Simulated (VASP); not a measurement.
# YPO4 (I4_1/amd) in VASP: notebook

The runs below take YPO4 through single point, relaxation of the atoms, with PBE.

Everything below comes from runs of VASP 6.6.1. Logs are shortened: lines on timing, memory, paths and dates and some standing lists are left out, and cuts for length are marked.

## 1. The structure

Symmetry: I4_1/amd, No. 141, tetragonal system. Conventional cell: a = 6.913 Å, b = 6.913 Å, c = 6.045 Å, α = 90.00°, β = 90.00°, γ = 90.00°. Around Y (site symmetry -4m2) lie 8 O at 2.31 to 2.38 Å. P (site symmetry -4m2) is surrounded by 4 O at 1.55 Å. Around O (site symmetry m) lie 1 P at 1.55 Å.

## 2. Single point, PBE

The input, INCAR:

```
PREC = Accurate
ENCUT = 520
EDIFF = 1E-6
ISMEAR = 0
SIGMA = 0.0823
LREAL = False
LASPH = True
NELM = 60
ALGO = Fast
ISIF = 2
LWAVE = False
LCHARG = False
GGA = PE
NBANDS = 52
```

The input, KPOINTS:

```
Automatic mesh
0
Gamma
  5 5 5
```

The input, POSCAR:

```
YPO4
1.0
   -3.4566715600      3.4566715600      3.0226851600
    3.4566715600     -3.4566715600      3.0226851600
    3.4566715600      3.4566715600     -3.0226851600
Y P O
2 2 8
Direct
    0.8750000000      0.1250000000      0.7500000000
    0.1250000000      0.8750000000      0.2500000000
    0.6250000000      0.3750000000      0.2500000000
    0.3750000000      0.6250000000      0.7500000000
    0.6398452869      0.2145149230      0.4253303639
    0.2145149230      0.2891845592      0.5746696361
    0.2891845592      0.2145149230      0.0746696361
    0.2145149230      0.6398452869      0.9253303639
    0.3601547131      0.7854850770      0.5746696361
    0.7854850770      0.3601547131      0.0746696361
    0.7108154408      0.7854850770      0.9253303639
    0.7854850770      0.7108154408      0.4253303639
```

Potentials or basis: VASP PAW PBE potentials, release 64 (Y_sv, P, O).

The run is started by

```sh
$ cat potpaw_PBE.64/Y_sv/POTCAR potpaw_PBE.64/P/POTCAR potpaw_PBE.64/O/POTCAR > POTCAR
$ mpirun -np 1 vasp_std > vasp.out
```

OUTCAR:

```text
PREC = Accurate
   ENCUT = 520
   EDIFF = 1E-6
   ISMEAR = 0
   LREAL = False
   LASPH = True
   NELM = 60
   ISIF = 2
   GGA = PE

 ion  position               nearest neighbor table
   1  0.875  0.125  0.750-   5 2.31  10 2.31   7 2.31  12 2.31   8 2.38   9 2.38   6 2.38  11 2.38
                             4 3.02   4 3.02   2 3.77   2 3.77   2 3.77   2 3.77
   2  0.125  0.875  0.250-   8 2.31   9 2.31   6 2.31  11 2.31   5 2.38  10 2.38  12 2.38   7 2.38
                             3 3.02   3 3.02   1 3.77   1 3.77   1 3.77   1 3.77
   3  0.625  0.375  0.250-   7 1.55  12 1.55  10 1.55   5 1.55   2 3.02   2 3.02
   4  0.375  0.625  0.750-   6 1.55  11 1.55   9 1.55   8 1.55   1 3.02   1 3.02
   5  0.640  0.215  0.425-   3 1.55   1 2.31   2 2.38
   6  0.215  0.289  0.575-   4 1.55   2 2.31   1 2.38
   7  0.289  0.215  0.075-   3 1.55   1 2.31   2 2.38
   8  0.215  0.640  0.925-   4 1.55   2 2.31   1 2.38
   9  0.360  0.785  0.575-   4 1.55   2 2.31   1 2.38
  10  0.785  0.360  0.075-   3 1.55   1 2.31   2 2.38
  11  0.711  0.785  0.925-   4 1.55   2 2.31   1 2.38
  12  0.785  0.711  0.425-   3 1.55   1 2.31   2 2.38

  LATTYP: Found a body centered tetragonal cell.
 ALAT       =     6.9133431200
 C/A-ratio  =     0.8744496281

  Lattice vectors:

 A1 = (  -3.4566715600,   3.4566715600,   3.0226851600)
 A2 = (   3.4566715600,  -3.4566715600,   3.0226851600)
 A3 = (   3.4566715600,   3.4566715600,  -3.0226851600)

Analysis of symmetry for initial positions (statically):
=====================================================================
 Subroutine PRICEL returns:
 Original cell was already a primitive cell.

 Routine SETGRP: Setting up the symmetry group for a
 body centered tetragonal supercell.

 Subroutine GETGRP returns: Found 16 space group operations
 (whereof  4 operations were pure point group operations)
 out of a pool of 16 trial point group operations.

The static configuration has the point symmetry C_2h.
 The point group associated with its full space group is D_4h.

Analysis of symmetry for dynamics (positions and initial velocities):
=====================================================================
 Subroutine PRICEL returns:
 Original cell was already a primitive cell.

 Routine SETGRP: Setting up the symmetry group for a
 body centered tetragonal supercell.

 Subroutine GETGRP returns: Found 16 space group operations
 (whereof  4 operations were pure point group operations)
 out of a pool of 16 trial point group operations.

The dynamic configuration has the point symmetry C_2h.
 The point group associated with its full space group is D_4h.

 Subroutine INISYM returns: Found 16 space group operations
 (whereof  4 operations are pure point group operations),
 and found     1 'primitive' translations

----------------------------------------------------------------------------------------

                                     Primitive cell

  volume of cell :     144.4672

  direct lattice vectors                    reciprocal lattice vectors
    -3.456671560  3.456671560  3.022685160     0.000000000  0.144647818  0.165415838
     3.456671560 -3.456671560  3.022685160     0.144647818  0.000000000  0.165415838
     3.456671560  3.456671560 -3.022685160     0.144647818  0.144647818  0.000000000

  length of vectors
     5.747502251  5.747502251  5.747502251     0.219739371  0.219739371  0.204562907

  position of ions in fractional coordinates (direct lattice)
     0.875000000  0.125000000  0.750000000
     0.125000000  0.875000000  0.250000000
     0.625000000  0.375000000  0.250000000
     0.375000000  0.625000000  0.750000000
     0.639845287  0.214514923  0.425330364
     0.214514923  0.289184559  0.574669636
     0.289184559  0.214514923  0.074669636
     0.214514923  0.639845287  0.925330364
     0.360154713  0.785485077  0.574669636
     0.785485077  0.360154713  0.074669636
     0.710815441  0.785485077  0.925330364
     0.785485077  0.710815441  0.425330364

  ion indices of the primitive-cell ions
   primitive index   ion index
                 1           1
                 2           2
                 3           3
                 4           4
                 5           5
                 6           6
                 7           7
                 8           8
                 9           9
                10          10
                11          11
                12          12

----------------------------------------------------------------------------------------

 KPOINTS: Automatic mesh

Automatic generation of k-mesh.
 Grid dimensions read from file:
 generate k-points for:    5    5    5

 Generating k-lattice:

  Cartesian coordinates                     Fractional coordinates (reciprocal lattice)
     0.000000000  0.028929564  0.033083168     0.200000000  0.000000000  0.000000000
     0.028929564  0.000000000  0.033083168     0.000000000  0.200000000  0.000000000
     0.028929564  0.028929564  0.000000000     0.000000000  0.000000000  0.200000000

  Length of vectors
     0.043947874  0.043947874  0.040912581

  Shift w.r.t. Gamma in fractional coordinates (k-lattice)
     0.000000000  0.000000000  0.000000000

 Subroutine IBZKPT returns following result:
 ===========================================

 Found     18 irreducible k-points:

 Following reciprocal coordinates:
            Coordinates               Weight
  0.000000  0.000000  0.000000      1.000000
  0.200000  0.000000  0.000000      8.000000
  0.400000 -0.000000  0.000000      8.000000
  0.200000  0.200000  0.000000      8.000000
  0.400000  0.200000  0.000000     16.000000
 -0.400000  0.200000 -0.000000     16.000000
[... 10 lines left out ...]
 -0.400000  0.400000  0.400000      4.000000
 -0.400000 -0.400000  0.400000      2.000000
   k-points           NKPTS =     18   k-points in BZ     NKDIM =     18   number of bands    NBANDS=     52
   number of dos      NEDOS =    301   number of ions     NIONS =     12
   total plane-waves  NPLWV = 110592
   dimension x,y,z NGX =    48 NGY =   48 NGZ =   48
   dimension x,y,z NGXF=    96 NGYF=   96 NGZF=   96
   ions per type =               2   2   8
   NGX,Y,Z   is equivalent  to a cutoff of  13.88, 13.88, 13.88 a.u.
   NGXF,Y,Z  is equivalent  to a cutoff of  27.77, 27.77, 27.77 a.u.
 SYSTEM =  unknown system
   PREC   = accura    normal or accurate (medium, high low for compatibility)
   ISTART =      0    job   : 0-new  1-cont  2-samecut
   ICHARG =      2    charge: 1-file 2-atom 10-const
   ISPIN  =      1    spin polarized calculation?
   LNONCOLLINEAR =      F non collinear calculations
   LSORBIT =      F    spin-orbit coupling
   LASPH  =      T    aspherical Exc in radial PAW
   ENCUT  =  520.0 eV  38.22 Ry    6.18 a.u.  10.69 10.69 10.69*2*pi/ulx,y,z
   NELM   =     60;   NELMIN=  2; NELMDL= -5     # of ELM steps
   EDIFF  = 0.1E-05   stopping-criterion for ELM
   LREAL  =      F    real-space projection
[... 7 lines left out ...]
   TEBEG  =    0.0;   TEEND  =   0.0 temperature during run
   PSTRESS=    0.0 pullay stress
   NELECT =      80.0000    total number of electrons
   NUPDOWN=      -1.0000    fix difference up-down
   EMIN   =  10.00;   EMAX   =-10.00  energy-range for DOS
   EFERMI =   0.00;   METHOD = LEGACY
   ISMEAR =     0;   SIGMA  =   0.08  broadening in eV -4-tet -1-fermi 0-gaus
   EFERMI_NEDOS =   21; number of points for ismear=-14 and -15
   IALGO  =     68    algorithm
   IMIX   =      4    mixing-type and parameters
     AMIX     =   0.40;   BMIX     =  1.00
     AMIX_MAG =   1.60;   BMIX_MAG =  1.00
  volume/ion in A,a.u.               =      12.04        81.24
  Fermi-wavevector in a.u.,A,eV,Ry     =   1.344359  2.540469 24.589808  1.807300
  Thomas-Fermi vector in A             =   2.472359
   LORBIT       =      0    0 simple, 1 ext, 2 COOP (PROOUT), +10 PAW based schemes
   GGA     = PE    functional components
   LHFCALC =     F    Hartree Fock is set to
   AEXX    =    0.0000 exact exchange contribution
   IVDW    =     0    specifies the selected vdW correction
   LEPSILON=     F    determine dielectric tensor
   LRPA    =     F    only Hartree local field effects (RPA)
 non-spin polarized calculation
 RMM-DIIS sequential band-by-band and
 Gauss-broadening in eV      SIGMA  =   0.08
  energy-cutoff  :      520.00
  volume of cell :      144.47
 maximum number of plane-waves:      3908
 NGX is ok and might be reduce to    48
   NGX = 21   NGY = 21   NGZ = 21

 number of electron      79.9999993 magnetization

 Free energy of the ion-electron system (eV)
  ---------------------------------------------------
  ext. energy  EPLUGINS =         0.00000000
  ---------------------------------------------------
  free energy    TOTEN  =       -99.80520128 eV

  energy without entropy =      -99.80520128  energy(sigma->0) =      -99.80520128

 E-fermi :   2.6398     XC(G=0): -10.4034

 val. band max:        2.2504067936   @ k =   0.0000   0.0000   0.0000
 cond. band min:       8.2155130257   @ k =  -0.4000   0.4000   0.0000
 fundamental gap:      5.9651062321
 Fermi energy:         2.6398382471

 k-point     1 :       0.0000    0.0000    0.0000
  band No.  band energies     occupation
      1     -37.6898      2.00000
      2     -37.6558      2.00000
      3     -18.3342      2.00000
      4     -18.2442      2.00000
      5     -18.2442      2.00000
      6     -18.0979      2.00000
[... 44 lines left out ...]
     51      11.9379      0.00000
     52      12.1926      0.00000

 k-point     2 :       0.2000    0.0000    0.0000
  band No.  band energies     occupation
      1     -37.6874      2.00000
      2     -37.6582      2.00000
      3     -18.7096      2.00000
      4     -18.4216      2.00000
      5     -18.2469      2.00000
      6     -18.1403      2.00000
[... 44 lines left out ...]
     51      11.4880      0.00000
     52      12.1017      0.00000

 k-point     3 :       0.4000   -0.0000    0.0000
  band No.  band energies     occupation
      1     -37.6823      2.00000
      2     -37.6631      2.00000
      3     -18.9532      2.00000
      4     -18.6985      2.00000
      5     -18.2513      2.00000
      6     -17.9823      2.00000
[... 44 lines left out ...]
     51      11.7723      0.00000
     52      12.3347      0.00000
[... 716 lines left out ...]
 k-point    17 :      -0.4000    0.4000    0.4000
  band No.  band energies     occupation
      1     -37.6744      2.00000
      2     -37.6711      2.00000
      3     -18.4453      2.00000
      4     -18.2880      2.00000
      5     -18.2799      2.00000
      6     -18.1052      2.00000
[... 44 lines left out ...]
     51      11.9684      0.00000
     52      12.5886      0.00000

 k-point    18 :      -0.4000   -0.4000    0.4000
  band No.  band energies     occupation
      1     -37.6779      2.00000
      2     -37.6675      2.00000
      3     -18.6916      2.00000
      4     -18.3205      2.00000
      5     -18.2761      2.00000
      6     -18.2761      2.00000
[... 44 lines left out ...]
     51      11.8828      0.00000
     52      12.6515      0.00000

------------------------ aborting loop because EDIFF is reached ----------------------------------------

  FORCE on cell =-STRESS in cart. coord.  units (eV):
  Direction    XX          YY          ZZ          XY          YZ          ZX
  --------------------------------------------------------------------------------------
  -------------------------------------------------------------------------------------
  Total        1.9379007      1.9379007      1.6921101      0.0000000     -0.0000000      0.0000000
  in kB       21.4918086     21.4918086     18.7659288      0.0000000     -0.0000000      0.0000000
  external PRESSURE =      20.5831820 kB  Pullay stress =       0.0000000 kB

 VOLUME and BASIS-vectors are now :
 -----------------------------------------------------------------------------
  energy-cutoff  :      520.00
  volume of cell :      144.47
      direct lattice vectors                 reciprocal lattice vectors
    -3.456671560  3.456671560  3.022685160     0.000000000  0.144647818  0.165415838
     3.456671560 -3.456671560  3.022685160     0.144647818  0.000000000  0.165415838
     3.456671560  3.456671560 -3.022685160     0.144647818  0.144647818  0.000000000

 POSITION                                       TOTAL-FORCE (eV/Angst)
 -----------------------------------------------------------------------------------
      0.00000      5.18501      0.75567        -0.000000      0.000000     -0.000000
      3.45667     -1.72834      2.26701         0.000000      0.000000     -0.000000
      0.00000      1.72834      2.26701        -0.000000      0.000000     -0.000000
      3.45667      1.72834      0.75567        -0.000000      0.000000     -0.000000
      0.00000      2.94045      1.29682        -0.000000     -0.036329      0.039706
      2.24455      1.72834     -0.21452         0.036329      0.000000      0.039706
     -0.00000      0.51622      1.29682         0.000000      0.036329      0.039706
      4.66879      1.72834     -0.21452        -0.036329      0.000000      0.039706
      3.45667      0.51622      1.72586         0.000000      0.036329     -0.039706
     -1.21212      1.72834      3.23721         0.036329      0.000000     -0.039706
      3.45667      2.94045      1.72586         0.000000     -0.036329     -0.039706
      1.21212      1.72834      3.23721        -0.036329      0.000000     -0.039706
 -----------------------------------------------------------------------------------
    total drift:                               -0.000000     -0.000000      0.000000

  FREE ENERGIE OF THE ION-ELECTRON SYSTEM (eV)
  ---------------------------------------------------
  free  energy   TOTEN  =       -99.8052012824 eV

  energy  without entropy=      -99.8052012824  energy(sigma->0) =      -99.80520128
```

Run time: 3.8 min. Hardware: 1 thread of Intel Xeon 6975P-C (Granite Rapids), shared host; peak memory 0.4 GiB.

What came out:

```yaml
Free_energy: -99.8052 eV
Pressure: 2.1 GPa
Largest_force: 0.054 eV/Å
Band_gap_on_the_k_mesh: 5.97 eV, indirect (least direct gap 6.04 eV)
```

Forces on the atoms (eV/Å):
```
Y    0.000  0.000  0.000
Y    0.000  0.000  0.000
P    0.000  0.000  0.000
P    0.000  0.000  0.000
O    0.000 -0.036  0.040
O    0.036  0.000  0.040
O    0.000  0.036  0.040
O   -0.036  0.000  0.040
O    0.000  0.036 -0.040
O    0.036  0.000 -0.040
O    0.000 -0.036 -0.040
O   -0.036  0.000 -0.040
```

Stress tensor (GPa, compression positive):
```
2.15 0.00 0.00
0.00 2.15 0.00
0.00 0.00 1.88
```

Caveat: an odd mesh through Γ misses points on the zone boundary, where band edges often lie.

## 3. Relaxation of the atoms, PBE

The input, INCAR:

```
SYSTEM = YPO4
  PREC = Accurate
  ENCUT = 520
  EDIFF = 1E-7
  ISMEAR = 0
  SIGMA = 0.0823
  LREAL = .FALSE.
  LASPH = .TRUE.
  NELM = 80
  ALGO = Fast
  ISIF = 2
  LWAVE = .FALSE.
  LCHARG = .FALSE.
  GGA = PE
  IBRION = 2
  NSW = 100
  EDIFFG = -0.03
```

The input, KPOINTS:

```
Automatic mesh
0
G
  5 5 5
  0 0 0
```

The input, POSCAR:

```
YPO4
1.0
   -3.4566715600      3.4566715600      3.0226851600
    3.4566715600     -3.4566715600      3.0226851600
    3.4566715600      3.4566715600     -3.0226851600
Y P O
2 2 8
Direct
    0.8750000000      0.1250000000      0.7500000000
    0.1250000000      0.8750000000      0.2500000000
    0.6250000000      0.3750000000      0.2500000000
    0.3750000000      0.6250000000      0.7500000000
    0.6398000000      0.2147000000      0.4251000000
    0.2147000000      0.2896000000      0.5749000000
    0.2896000000      0.2147000000      0.0749000000
    0.2147000000      0.6398000000      0.9251000000
    0.3602000000      0.7853000000      0.5749000000
    0.7853000000      0.3602000000      0.0749000000
    0.7104000000      0.7853000000      0.9251000000
    0.7853000000      0.7104000000      0.4251000000
```

Potentials or basis: VASP PAW PBE potentials, release 64 (Y_sv, P, O).

The run is started by

```sh
$ cat potpaw_PBE.64/Y_sv/POTCAR potpaw_PBE.64/P/POTCAR potpaw_PBE.64/O/POTCAR > POTCAR
$ mpirun -np 1 vasp_std > vasp.out
```

It took 5.1 min on 1 thread of Intel Xeon 6975P-C (Granite Rapids), shared host; peak memory 0.4 GiB.

Results (log left out):

```
Free energy                  : -99.8054 eV
Energy gained by relaxing    : 0.0 meV/atom
Ionic steps                  : 3
Pressure after relaxing      : 2.2 GPa
Largest force after relaxing : 0.009 eV/Å
Band gap on the k mesh       : 5.96 eV, indirect (least direct gap 6.05 eV)
```

Forces on the atoms (eV/Å):
```
Y    0.000  0.000  0.000
Y    0.000  0.000  0.000
P    0.000  0.000  0.000
P    0.000  0.000  0.000
O    0.000  0.004  0.008
O   -0.004  0.000  0.008
O    0.000 -0.004  0.008
O    0.004  0.000  0.008
O    0.000 -0.004 -0.008
O   -0.004  0.000 -0.008
O    0.000  0.004 -0.008
O    0.004  0.000 -0.008
```

Stress tensor (GPa, compression positive):
```
2.29 0.00 0.00
0.00 2.29 0.00
0.00 0.00 2.04
```

Step by step:
| step | energy change (eV) | largest force (eV/Å) | pressure (GPa) |
| --- | --- | --- | --- |
| 1 | 0.0000 | 0.0522 | 2.35 |
| 2 | 0.0003 | 0.0813 | 1.99 |
| 3 | -0.0002 | 0.0092 | 2.20 |

Final structure:
```xyz
12
Lattice="-3.4567 3.4567 3.0227 3.4567 -3.4567 3.0227 3.4567 3.4567 -3.0227" Properties=species:S:1:pos:R:3 pbc="T T T"
Y     0.0000    5.1850    0.7557
Y     3.4567   -1.7283    2.2670
P     0.0000    1.7283    2.2670
P     3.4567    1.7283    0.7557
O     0.0000    2.9398    1.2976
O     2.2452    1.7283   -0.2138
O     0.0000    0.5169    1.2976
O     4.6681    1.7283   -0.2138
O     3.4567    0.5169    1.7251
O    -1.2115    1.7283    3.2365
O     3.4567    2.9398    1.7251
O     1.2115    1.7283    3.2365
```

Levels at points of the mesh, in eV from the valence-band top:
```csv
k point,band 38,band 39,band 40,band 41,band 42,band 43
"(0.00, 0.00, 0.00)",-0.51,-0.49,0.00,6.05,6.24,6.99
```

Caveat: an odd mesh through Γ misses points on the zone boundary, where band edges often lie.
